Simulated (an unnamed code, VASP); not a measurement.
**Sn35GeO72 (amorphous SnO2) in two plane-wave programs**

Wanted: the spread between two codes on one cell, functional and k mesh. Of the first pair: The structure shown is the start of the unnamed-code relaxation below; VASP solves that cell, so the two are compared at the walk's first step.

Main program and level: unnamed code; plane waves, with VASP 6.6.1 beside it; PBE.

### Step 1. Starting point

The cell holds 108 atoms: 35 Sn, 1 Ge and 72 O. Cell: a = 11.343 Å, b = 11.343 Å, c = 11.343 Å, α = 90.0°, β = 90.0°, γ = 90.0°. It derives from SnO2 (amorphous SnO2). As first built, before any earlier steps moved the atoms or strained the cell (in the runner's words): 108 atoms (36 Sn, 72 O) placed at random at 6.03 g/cm^3, melted at 5000 K for 10 ps at fixed volume with the Morse and Coulomb pair potential with partial charges (Pedone, Malavasi, Menziani, Cormack and Segre, J. Phys. Chem. B 110, 11780 (2006)). Quenched from 5000 K to 300 K at 50 K/ps and fixed volume, held 10 ps at zero pressure, then minimised at fixed cell. Nearest the centre at fractional (0.425, 0.735, 0.490): Ge36 at 0.00 Å, O63 at 1.95 Å, O92 at 1.95 Å, O105 at 2.09 Å, O43 at 2.13 Å, O83 at 2.25 Å, Sn22 at 3.26 Å, O68 at 3.45 Å.

### Step 2. The unnamed code: relaxation, PBE

The unnamed code runs on its PAW soft_1 files.

The two programs are compared at the cell with which this relaxation starts, whose forces are those of its first step.

Contents of input.yaml:

```yaml
crystal:
  lattice:
    - [11.3429, 0.0, 0.0]
    - [0.0, 11.3429, 0.0]
    - [0.0, 0.0, 11.3429]
  atoms:
    - { symbol: Sn, position: [0.84431, 0.47934, 0.22901] }
    - { symbol: Sn, position: [0.9668, 0.16699, 0.51885] }
    - { symbol: Sn, position: [0.58974, 0.04301, 0.74992] }
[... 2 atom lines left out ...]
    - { symbol: Sn, position: [0.64038, 0.78631, 0.24259] }
    - { symbol: Sn, position: [0.17084, 0.56464, 0.66078] }
[... 2 atom lines left out ...]
    - { symbol: Sn, position: [0.01067, 0.65032, 0.44199] }
[... 1 atom line left out ...]
    - { symbol: Sn, position: [0.44672, 0.42638, 0.7971] }
[... 3 atom lines left out ...]
    - { symbol: Sn, position: [0.33661, 0.39016, 0.19316] }
[... 5 atom lines left out ...]
    - { symbol: Sn, position: [0.6845, 0.61213, 0.46575] }
    - { symbol: Sn, position: [0.35171, 0.06583, 0.50557] }
[... 1 atom line left out ...]
    - { symbol: Sn, position: [0.13988, 0.40464, 0.37924] }
[... 3 atom lines left out ...]
    - { symbol: Sn, position: [0.21114, 0.80886, 0.26383] }
    - { symbol: Ge, position: [0.4255, 0.73494, 0.48955], spin: 0.6 }
    - { symbol: Sn, position: [0.45114, 0.39573, 0.51495] }
    - { symbol: Sn, position: [0.56445, 0.72564, 0.77141] }
[... 1 atom line left out ...]
    - { symbol: Sn, position: [0.82372, 0.19839, 0.26452] }
[... 1 atom line left out ...]
    - { symbol: Sn, position: [0.60618, 0.367, 0.10054] }
[... 2 atom lines left out ...]
    - { symbol: O, position: [0.45069, 0.50656, 0.11998] }
[... 3 atom lines left out ...]
    - { symbol: O, position: [0.31518, 0.88254, 0.52367], spin: 0.6 }
    - { symbol: O, position: [0.78529, 0.48176, 0.53204] }
[... 2 atom lines left out ...]
    - { symbol: O, position: [0.08147, 0.69272, 0.28311] }
[... 1 atom line left out ...]
    - { symbol: O, position: [0.84403, 0.71823, 0.47138] }
[... 3 atom lines left out ...]
    - { symbol: O, position: [0.32655, 0.4082, 0.37126] }
    - { symbol: O, position: [0.5649, 0.40427, 0.67232] }
    - { symbol: O, position: [0.16835, 0.55482, 0.47922] }
[... 3 atom lines left out ...]
    - { symbol: O, position: [0.80586, 0.83507, 0.25398] }
    - { symbol: O, position: [0.30346, 0.76675, 0.11194] }
    - { symbol: O, position: [0.23803, 0.06765, 0.65376] }
    - { symbol: O, position: [0.44682, 0.80383, 0.9329] }
    - { symbol: O, position: [0.43157, 0.70634, 0.65881], spin: 0.6 }
[... 4 atom lines left out ...]
    - { symbol: O, position: [0.67866, 0.65774, 0.63883] }
[... 6 atom lines left out ...]
    - { symbol: O, position: [0.19335, 0.72972, 0.70163] }
    - { symbol: O, position: [0.05136, 0.82048, 0.50474] }
    - { symbol: O, position: [0.7567, 0.97906, 0.49983] }
    - { symbol: O, position: [0.72196, 0.60215, 0.29033] }
    - { symbol: O, position: [0.53067, 0.91822, 0.18693] }
[... 2 atom lines left out ...]
    - { symbol: O, position: [0.51309, 0.02886, 0.57989] }
    - { symbol: O, position: [0.5088, 0.55755, 0.46106], spin: 0.6 }
[... 3 atom lines left out ...]
    - { symbol: O, position: [0.62968, 0.87687, 0.72731] }
[... 1 atom line left out ...]
    - { symbol: O, position: [0.28384, 0.97342, 0.20854] }
[... 2 atom lines left out ...]
    - { symbol: O, position: [0.34074, 0.71825, 0.341], spin: 0.6 }
[... 1 atom line left out ...]
    - { symbol: O, position: [0.33542, 0.47276, 0.65101] }
[... 4 atom lines left out ...]
    - { symbol: O, position: [0.60332, 0.69725, 0.09398] }
    - { symbol: O, position: [0.19441, 0.05845, 0.4227] }
[... 1 atom line left out ...]
    - { symbol: O, position: [0.48406, 0.5826, 0.8685] }
    - { symbol: O, position: [0.46699, 0.10274, 0.3729] }
[... 1 atom line left out ...]
    - { symbol: O, position: [0.5899, 0.77107, 0.41361], spin: 0.6 }
[... 2 atom lines left out ...]
    - { symbol: O, position: [0.87658, 0.7982, 0.71511] }
magnetization:
  spin_polarized: true
kpoints:
  mp_grid: { grid: [1, 1, 1] }
hamiltonian:
  xc: pbe
  pseudopotentials: { kind: paw, paw: { folder: soft_1 } }
scf:
  occupations: { method: fermi_dirac, width: 0.025 }
  lower_state_search: "off"
output:
  forces: true
  eigenvalues: true
relax:
  f_tol: 0.05
  max_steps: 90
```

Launch:

```bash
dft run input.yaml --threads 4 --pin off --max-ram 15872MiB --backend cpu --events-out ev --progress --plain --runs-dir out
```

Numbers of over 12 decimals in the logs are rounded to 6 here.

The program printed:

```text
Engine: dft, x86_64-unknown-linux-gnu
Pseudopotentials: kind: paw
Pseudopotential: Sn, paw, valence charge 14, recommended cutoff 420 eV (normal), soft_1/Sn.paw
Pseudopotential: Ge, paw, valence charge 14, recommended cutoff 420 eV (normal), soft_1/Ge.paw
Pseudopotential: O, paw, valence charge 6, recommended cutoff 420 eV (normal), soft_1/O.paw
Functional definition: PBE
  parameter kappa = 0.804
  parameter beta = 0.066725
  exchange = pbe_x(kappa = kappa, mu = beta*pi^2/3)
  correlation = pbe_c(beta = beta)
Crystal: 108 atoms, lattice volume = 1459.393 Å³
Basis set: ecut = 420 eV, 28425 PW (Γ), exchange–correlation on 160×160×160 points (8 copies of the dense FFT grid, shifted against one another)
Bands: 578, of which v1, the nominal top of the filled ones, is band 468 counted from 1 (467 counted from 0)
Symmetry: 1 space group operations
Space group: P1 (ITA 1), of the structure as read, at distance tolerance 1.1e-4 Å
Magnetic group: BNS 1.1 (UNI 1), of the structure as read, at distance tolerance 1.1e-4 Å
k-points: 1
Non-local potential: Sn, projectors of the file, l = 0: 2, l = 1: 2, l = 2: 2, l = 3: 1
Non-local potential: Ge, projectors of the file, l = 0: 2, l = 1: 2, l = 2: 3, l = 3: 1
Non-local potential: O, projectors of the file, l = 0: 2, l = 1: 2, l = 2: 1
PAW form: soft (Blöchl's): semilocal exchange-correlation on the pseudo side does not see the compensation charge
PAW one-centre angular grid: Sn, 590 points (default); XC on 64 Gauss nodes
PAW one-centre angular grid: Ge, 590 points (default); XC on 64 Gauss nodes
PAW one-centre angular grid: O, 110 points (default); XC on 64 Gauss nodes
Initial density: superposition of atomic densities (chi_scale 0.1, normalization cell, long waves kept (reshape's long-wave potential 0.21 eV rms))
Starting moments: Σ|m| = 3.6 μB on 6 of 108 sites
Initial wavefunctions: pseudopotential atomic-orbital guess
Functional: x = pbe(κ = 0.804, μ = 0.219515), c = pbe(β = 0.066725)
SCF iter   1: F=—  HF=-255984.730282 eV  |F-HF|=—  |Δ(HF+E_count)|=         —  Δρ=3.93e-2 (↑3.69e-2 ↓3.93e-2)  dr2=6.51e1  dr2_m=1.73e0  M=0.082 μB ∫|m|=0.974 μB  β_m=0.30  ethr=3.10e-3  ⟨swp⟩=5.0  Hψ=4626  notcnv=0  defer=126
preconditioner: auto → Resta (q_TF=auto, 2.534 Å⁻¹)  ε∞=3.4  [insulator: Δε(μ)=0.157 eV  Ē_g=19.156 eV  σ=0.025 eV  W_gap=0.92  n_scr=388 (ndim 8)  ℏωp=29.7 eV  f_vac=0.042  D(μ)=3.29/eV (n_scr^D=6)  ε∞_Penn≈3.4]
spin=Collinear: Resta preconditioning applied to the charge; magnetization (m = ρ↑ − ρ↓) channel mixes plain (no charge-response kernel on spin).
SCF iter   2: F=—  HF=-255974.164605 eV  |F-HF|=—  |Δ(HF+E_count)|=    1.06e1  Δρ=2.54e-2 (↑2.35e-2 ↓2.54e-2)  dr2=2.28e1  dr2_m=9.78e-1  M=0.003 μB ∫|m|=0.736 μB  β_m=0.30  ethr=3.10e-3  ⟨swp⟩=3.0  Hψ=1838  notcnv=0  defer=206
SCF iter   3: F=—  HF=-255970.211588 eV  |F-HF|=—  |Δ(HF+E_count)|=    3.95e0  Δρ=1.25e-2 (↑1.25e-2 ↓1.24e-2)  dr2=3.57e0  dr2_m=5.30e-1  M=0.026 μB ∫|m|=0.625 μB  β_m=0.30  ethr=2.44e-3  ⟨swp⟩=2.5  Hψ=1397  notcnv=0  defer=206
SCF iter   4: F=—  HF=-255970.094465 eV  |F-HF|=—  |Δ(HF+E_count)|=   1.17e-1  Δρ=5.54e-3 (↑5.54e-3 ↓5.23e-3)  dr2=3.28e-1  dr2_m=2.93e-1  M=0.002 μB ∫|m|=0.460 μB  β_m=0.30  ethr=3.81e-4  ⟨swp⟩=3.0  Hψ=2278  notcnv=0  defer=206
SCF iter   5: F=—  HF=-255970.195756 eV  |F-HF|=—  |Δ(HF+E_count)|=   1.01e-1  Δρ=3.94e-3 (↑3.94e-3 ↓3.71e-3)  dr2=1.07e-1  dr2_m=1.62e-1  M=0.007 μB ∫|m|=0.373 μB  β_m=0.30  ethr=3.50e-5  ⟨swp⟩=2.0  Hψ=1126  notcnv=0  defer=206
SCF iter   6: F=—  HF=-255970.278725 eV  |F-HF|=—  |Δ(HF+E_count)|=   8.30e-2  Δρ=2.80e-3 (↑2.80e-3 ↓2.72e-3)  dr2=3.11e-2  dr2_m=9.13e-2  M=0.006 μB ∫|m|=0.300 μB  β_m=0.30  ethr=1.14e-5  ⟨swp⟩=2.5  Hψ=1897  notcnv=0  defer=206
SCF iter   7: F=—  HF=-255970.324622 eV  |F-HF|=—  |Δ(HF+E_count)|=   4.59e-2  Δρ=2.00e-3 (↑2.00e-3 ↓2.00e-3)  dr2=5.26e-3  dr2_m=5.20e-2  M=0.004 μB ∫|m|=0.242 μB  β_m=0.30  ethr=3.32e-6  ⟨swp⟩=2.0  Hψ=1953  notcnv=0  defer=206
Mixer restart at iter 7: flushing history
spin-set hold released at iteration 7 (site moments contracting): the magnetisation degrees of freedom join the quasi-Newton model from the next iteration; the mixer history was flushed
SCF iter   8: F=—  HF=-255970.334246 eV  |F-HF|=—  |Δ(HF+E_count)|=   9.62e-3  Δρ=1.52e-3 (↑1.52e-3 ↓1.52e-3)  dr2=3.17e-3  dr2_m=3.00e-2  M=0.003 μB ∫|m|=0.195 μB  β_m=0.65  ethr=5.62e-7  ⟨swp⟩=2.0  Hψ=1670  notcnv=0  defer=206
SCF iter   9: F=—  HF=-255970.350639 eV  |F-HF|=—  |Δ(HF+E_count)|=   1.64e-2  Δρ=2.51e-4 (↑2.51e-4 ↓2.05e-4)  dr2=1.63e-3  dr2_m=3.62e-4  M=0.000 μB ∫|m|=0.038 μB  β_m=0.68  ethr=3.38e-7  ⟨swp⟩=3.0  Hψ=2209  notcnv=0  defer=206
SCF iter  10: F=—  HF=-255970.350993 eV  |F-HF|=—  |Δ(HF+E_count)|=   3.55e-4  Δρ=1.67e-4 (↑1.48e-4 ↓1.67e-4)  dr2=1.14e-3  dr2_m=9.93e-5  M=0.000 μB ∫|m|=0.021 μB  β_m=0.64  ethr=1.75e-7  ⟨swp⟩=3.0  Hψ=1536  notcnv=0  defer=206
[...]
- { symbol: Sn, position: [0.970337, 0.168068, 0.520018] }
    - { symbol: Sn, position: [0.587212, 0.045160, 0.752869] }
    - { symbol: Sn, position: [0.754158, 0.649956, 0.010136] }
    - { symbol: Sn, position: [0.956384, 0.825303, 0.866688] }
    - { symbol: Sn, position: [0.635449, 0.782819, 0.242387] }
    - { symbol: Sn, position: [0.178454, 0.565270, 0.656305] }
    - { symbol: Sn, position: [0.393831, 0.649288, 0.013869] }
    - { symbol: Sn, position: [0.837562, 0.607250, 0.706302] }
    - { symbol: Sn, position: [0.011497, 0.646715, 0.442154] }
    - { symbol: Sn, position: [0.737579, 0.332007, 0.616695] }
    - { symbol: Sn, position: [0.450084, 0.422714, 0.797025] }
    - { symbol: Sn, position: [0.919012, 0.880545, 0.141078] }
    - { symbol: Sn, position: [0.217340, 0.258670, 0.677612] }
    - { symbol: Sn, position: [0.969938, 0.344562, 0.812397] }
    - { symbol: Sn, position: [0.340148, 0.391781, 0.194448] }
    - { symbol: Sn, position: [0.380981, 0.921510, 0.063266] }
    - { symbol: Sn, position: [0.801483, 0.114895, 0.979992] }
    - { symbol: Sn, position: [0.135666, 0.080662, 0.260897] }
    - { symbol: Sn, position: [0.382967, 0.194861, 0.944075] }
    - { symbol: Sn, position: [0.544029, 0.103654, 0.214117] }
    - { symbol: Sn, position: [0.677919, 0.605672, 0.463607] }
    - { symbol: Sn, position: [0.354223, 0.070438, 0.506328] }
    - { symbol: Sn, position: [0.068648, 0.607269, 0.013266] }
    - { symbol: Sn, position: [0.139880, 0.401356, 0.376199] }
    - { symbol: Sn, position: [0.107729, 0.056898, 0.909095] }
    - { symbol: Sn, position: [0.094363, 0.312751, 0.095226] }
    - { symbol: Sn, position: [0.882271, 0.875469, 0.548000] }
    - { symbol: Sn, position: [0.209662, 0.807108, 0.271388] }
    - { symbol: Ge, position: [0.423511, 0.762860, 0.484784] }
    - { symbol: Sn, position: [0.455024, 0.392779, 0.512333] }
    - { symbol: Sn, position: [0.558944, 0.716888, 0.753893] }
    - { symbol: Sn, position: [0.645721, 0.110154, 0.486327] }
    - { symbol: Sn, position: [0.824566, 0.199236, 0.262464] }
    - { symbol: Sn, position: [0.168008, 0.894653, 0.628717] }
    - { symbol: Sn, position: [0.609259, 0.367627, 0.102078] }
    - { symbol: O, position: [0.487203, 0.285459, 0.203590] }
    - { symbol: O, position: [0.976489, 0.129838, 0.340965] }
    - { symbol: O, position: [0.450410, 0.507735, 0.115675] }
    - { symbol: O, position: [0.707841, 0.645923, 0.843462] }
    - { symbol: O, position: [0.517347, 0.332778, 0.944721] }
    - { symbol: O, position: [0.107577, 0.908498, 0.801637] }
    - { symbol: O, position: [0.332680, 0.888308, 0.533932] }
    - { symbol: O, position: [0.786880, 0.484166, 0.540047] }
    - { symbol: O, position: [0.996263, 0.596055, 0.620754] }
    - { symbol: O, position: [0.112482, 0.280866, 0.515814] }
    - { symbol: O, position: [0.081628, 0.688712, 0.282207] }
    - { symbol: O, position: [0.277548, 0.035342, 0.948711] }
    - { symbol: O, position: [0.846312, 0.715597, 0.468071] }
    - { symbol: O, position: [0.912548, 0.609551, 0.113439] }
    - { symbol: O, position: [0.959612, 0.642757, 0.868517] }
    - { symbol: O, position: [0.909616, 0.264959, 0.660439] }
    - { symbol: O, position: [0.325743, 0.398773, 0.371923] }
    - { symbol: O, position: [0.570124, 0.408820, 0.673128] }
    - { symbol: O, position: [0.167076, 0.549458, 0.476804] }
    - { symbol: O, position: [0.117370, 0.411413, 0.723928] }
    - { symbol: O, position: [0.100834, 0.202502, 0.810020] }
    - { symbol: O, position: [0.168061, 0.464784, 0.189898] }
    - { symbol: O, position: [0.798161, 0.840362, 0.257632] }
    - { symbol: O, position: [0.310545, 0.761431, 0.128750] }
[...]
- { symbol: O, position: [0.897593, 0.251706, 0.942957] }
    - { symbol: O, position: [0.470090, 0.588667, 0.856286] }
    - { symbol: O, position: [0.470504, 0.100585, 0.373959] }
    - { symbol: O, position: [0.045058, 0.428134, 0.967271] }
    - { symbol: O, position: [0.572302, 0.768479, 0.412465] }
    - { symbol: O, position: [0.447168, 0.133605, 0.795807] }
    - { symbol: O, position: [0.818665, 0.818283, 0.997530] }
    - { symbol: O, position: [0.874457, 0.798557, 0.711377] }
```

The job ended after 7.4 min (4 threads of Intel Xeon Platinum 8559C (Emerald Rapids), shared host; peak memory 4.1 GiB).

### Step 3. VASP: single point, PBE, start cell, pair 1

The same cell, functional, mesh and smearing now go to VASP, with its own data sets.

Lines of VASP's logs that name or quote its potential files are left out.

Contents of INCAR:

```
SYSTEM = Sn35GeO72
PREC = Accurate
ENCUT = 520
EDIFF = 1E-06
NELM = 200
ISMEAR = -1
SIGMA = 0.025
LREAL = Auto
ALGO = Normal
GGA = PE
NBANDS = 544
ISPIN = 2
MAGMOM = -0 -0 0 -0 0 -0 0 -0 -0 0 -0 0 0 0 0 0 0 -0 0 -0 -0 -0 0 -0 -0 -0 -0 0 -0 -0 0 -0 0 0 0 -0 -0 -0 -0 0 0 0 0 0 -0 0 -0 0 0 0 -0 -0 0 0 -0 -0 -0 0 0 -0 -0 0 0 0 0 0 0 -0 0 0 0 -0 -0 0 0 -0 -0 -0 -0 0 -0 0 -0 0 0 -0 -0 0 -0 -0 0 0 -0 0 0 -0 -0 0 0 -0 -0 0 0 -0 -0 -0 -0 0
LORBIT = 11
LWAVE = .FALSE.
LCHARG = .FALSE.
ISIF = 2
LASPH = .TRUE.
GGA_COMPAT = .FALSE.
NCORE = 2
```

Contents of POSCAR:

```
Sn35GeO72
1.0
   11.3429000000      0.0000000000      0.0000000000
    0.0000000000     11.3429000000      0.0000000000
    0.0000000000      0.0000000000     11.3429000000
Sn Ge O
35 1 72
Direct
    0.8443078930      0.4793394987      0.2290066914
    0.9667986141      0.1669943313      0.5188532033
    0.5897433637      0.0430136914      0.7499228592
[... 2 atom lines left out ...]
    0.6403829708      0.7863068527      0.2425922824
    0.1708381454      0.5646439623      0.6607833975
[... 2 atom lines left out ...]
    0.0106674660      0.6503187016      0.4419857356
[... 1 atom line left out ...]
    0.4467199746      0.4263812605      0.7970977440
[... 3 atom lines left out ...]
    0.3366070405      0.3901559566      0.1931604792
[... 5 atom lines left out ...]
    0.6844986732      0.6121274101      0.4657539077
    0.3517089986      0.0658297261      0.5055673593
[... 1 atom line left out ...]
    0.1398760458      0.4046407885      0.3792416401
[... 3 atom lines left out ...]
    0.2111364819      0.8088584048      0.2638302374
    0.4511368345      0.3957277240      0.5149476765
    0.5644500084      0.7256433540      0.7714076647
    0.6393426725      0.1147237479      0.4831216003
[... 1 atom line left out ...]
    0.1638998845      0.8956616033      0.6284988848
[... 1 atom line left out ...]
    0.4254996518      0.7349443264      0.4895485282
[... 2 atom lines left out ...]
    0.4506872140      0.5065635772      0.1199781361
[... 3 atom lines left out ...]
    0.3151839477      0.8825432649      0.5236667872
    0.7852930027      0.4817639228      0.5320420704
[... 2 atom lines left out ...]
    0.0814694655      0.6927240829      0.2831110210
[... 1 atom line left out ...]
    0.8440257782      0.7182290243      0.4713785716
[... 3 atom lines left out ...]
    0.3265478846      0.4082024879      0.3712630809
    0.5648996288      0.4042705128      0.6723236562
    0.1683520087      0.5548228407      0.4792160735
[... 3 atom lines left out ...]
    0.8058609350      0.8350686332      0.2539826676
    0.3034585512      0.7667527705      0.1119378642
    0.2380343651      0.0676458401      0.6537569757
    0.4468169516      0.8038332349      0.9329007573
    0.4315739361      0.7063361222      0.6588085939
[... 4 atom lines left out ...]
    0.6786624232      0.6577418473      0.6388313394
[... 6 atom lines left out ...]
    0.1933544332      0.7297163865      0.7016283314
    0.0513625263      0.8204780083      0.5047386471
    0.7567024306      0.9790617920      0.4998280863
    0.7219582294      0.6021475989      0.2903313967
    0.5306667607      0.9182219715      0.1869275053
[... 2 atom lines left out ...]
    0.5130874820      0.0288638708      0.5798869778
    0.5088028635      0.5575470118      0.4610637491
[... 3 atom lines left out ...]
    0.6296802405      0.8768657045      0.7273095945
[... 1 atom line left out ...]
    0.2838427563      0.9734194959      0.2085357360
[... 2 atom lines left out ...]
    0.3407417856      0.7182466565      0.3409974522
[... 1 atom line left out ...]
    0.3354168687      0.4727626974      0.6510063564
[... 4 atom lines left out ...]
    0.6033201386      0.6972467358      0.0939794938
    0.1944123637      0.0584506608      0.4226961359
[... 1 atom line left out ...]
    0.4840561056      0.5826023327      0.8684992374
    0.4669881600      0.1027426849      0.3729028732
[... 1 atom line left out ...]
    0.5899020533      0.7710726534      0.4136067496
[... 2 atom lines left out ...]
    0.8765835897      0.7981997549      0.7151081293
```

Contents of KPOINTS:

```
Automatic mesh
0
Gamma
1 1 1
0 0 0
```

The projector-augmented-wave data sets are Sn_d, Ge_d and O (PBE family, release 64).

Launch:

```bash
mpirun -np 8 vasp_gam
```

The program printed:

```text
[banner, memory and clock lines left out]
running    8 mpi-ranks, on    1 nodes
[...]
LDA part: xc-table for (Slater+PW92), standard interpolation
 POSCAR, INCAR and KPOINTS ok, starting setup
[...]
entering main loop
       N       E                     dE             d eps       ncg     rms          rms(c)
DAV:   1     0.271567255939E+05    0.27157E+05   -0.36249E+05  2208   0.312E+03
DAV:   2     0.628140531586E+04   -0.20875E+05   -0.20098E+05  2176   0.966E+02
DAV:   3     0.250179757805E+03   -0.60312E+04   -0.56611E+04  2280   0.385E+02
DAV:   4    -0.706073230974E+03   -0.95625E+03   -0.92969E+03  2520   0.161E+02
[...]
DAV:  17    -0.645108504182E+03   -0.80597E-05   -0.45792E-05  2680   0.203E-02    0.644E-03
DAV:  18    -0.645108504209E+03   -0.26761E-07   -0.17556E-05  2552   0.110E-02    0.425E-03
DAV:  19    -0.645108503860E+03    0.34845E-06   -0.98080E-07  1384   0.604E-03
   1 F= -.64510850E+03 E0= -.64510664E+03  d E =-.373732E-02  mag=    -0.0000
```

Parts of OUTCAR (step 3):

```text
  Total        3.5121466     17.4109252     20.0473616     18.6014741      2.8947739     -3.0740259
  in kB        3.8557682     19.1143758     22.0087561     20.4214058      3.1779929     -3.3747826
  external PRESSURE =      14.9929667 kB  Pullay stress =       0.0000000 kB

  FREE ENERGIE OF THE ION-ELECTRON SYSTEM (eV)
  ---------------------------------------------------
  free  energy   TOTEN  =      -645.1085038604 eV

  energy  without entropy=     -645.1047665453  energy(sigma->0) =     -645.10663520

 magnetization (x)
# of ion       s       p       d       tot
------------------------------------------
    1       -0.000  -0.000  -0.000  -0.000
    2        0.000   0.000  -0.000   0.000
    3        0.000   0.000   0.000   0.000
    4       -0.000   0.000  -0.000  -0.000
    5       -0.000   0.000  -0.000  -0.000
    6        0.000  -0.000  -0.000   0.000
    7       -0.000  -0.000   0.000  -0.000
    8        0.000   0.000   0.000   0.000
    9       -0.000  -0.000   0.000  -0.000
   10        0.000  -0.000  -0.000  -0.000
   11       -0.000  -0.000   0.000  -0.000
   12       -0.000   0.000  -0.000  -0.000
   13        0.000   0.000   0.000   0.000
[...]
--------------------------------------------------
tot         -0.000  -0.000   0.000  -0.000

[... 3 further parts left out ...]
[key lines of the parts left out:]
E-fermi :   5.0582
```

The run ends at a pressure of 1.50 GPa, with forces up to 2.9 eV/Å.

(Continued in part 2 of 2.)

[Lines on the potential files, build, host, timing and source positions are cut from VASP's logs without a mark.]

[Logs are printed without paths, hosts, clocks, repeated set-up lines and the standing remarks that a program may print on its own settings, such as how far it seeks lower states.]

[Hosts, paths, dates, database ids (printed as entryN), source tags and the programs' standing remarks are cut or masked in the printed files.]

[VASP runs that did not converge can be left out without a line of their own.]
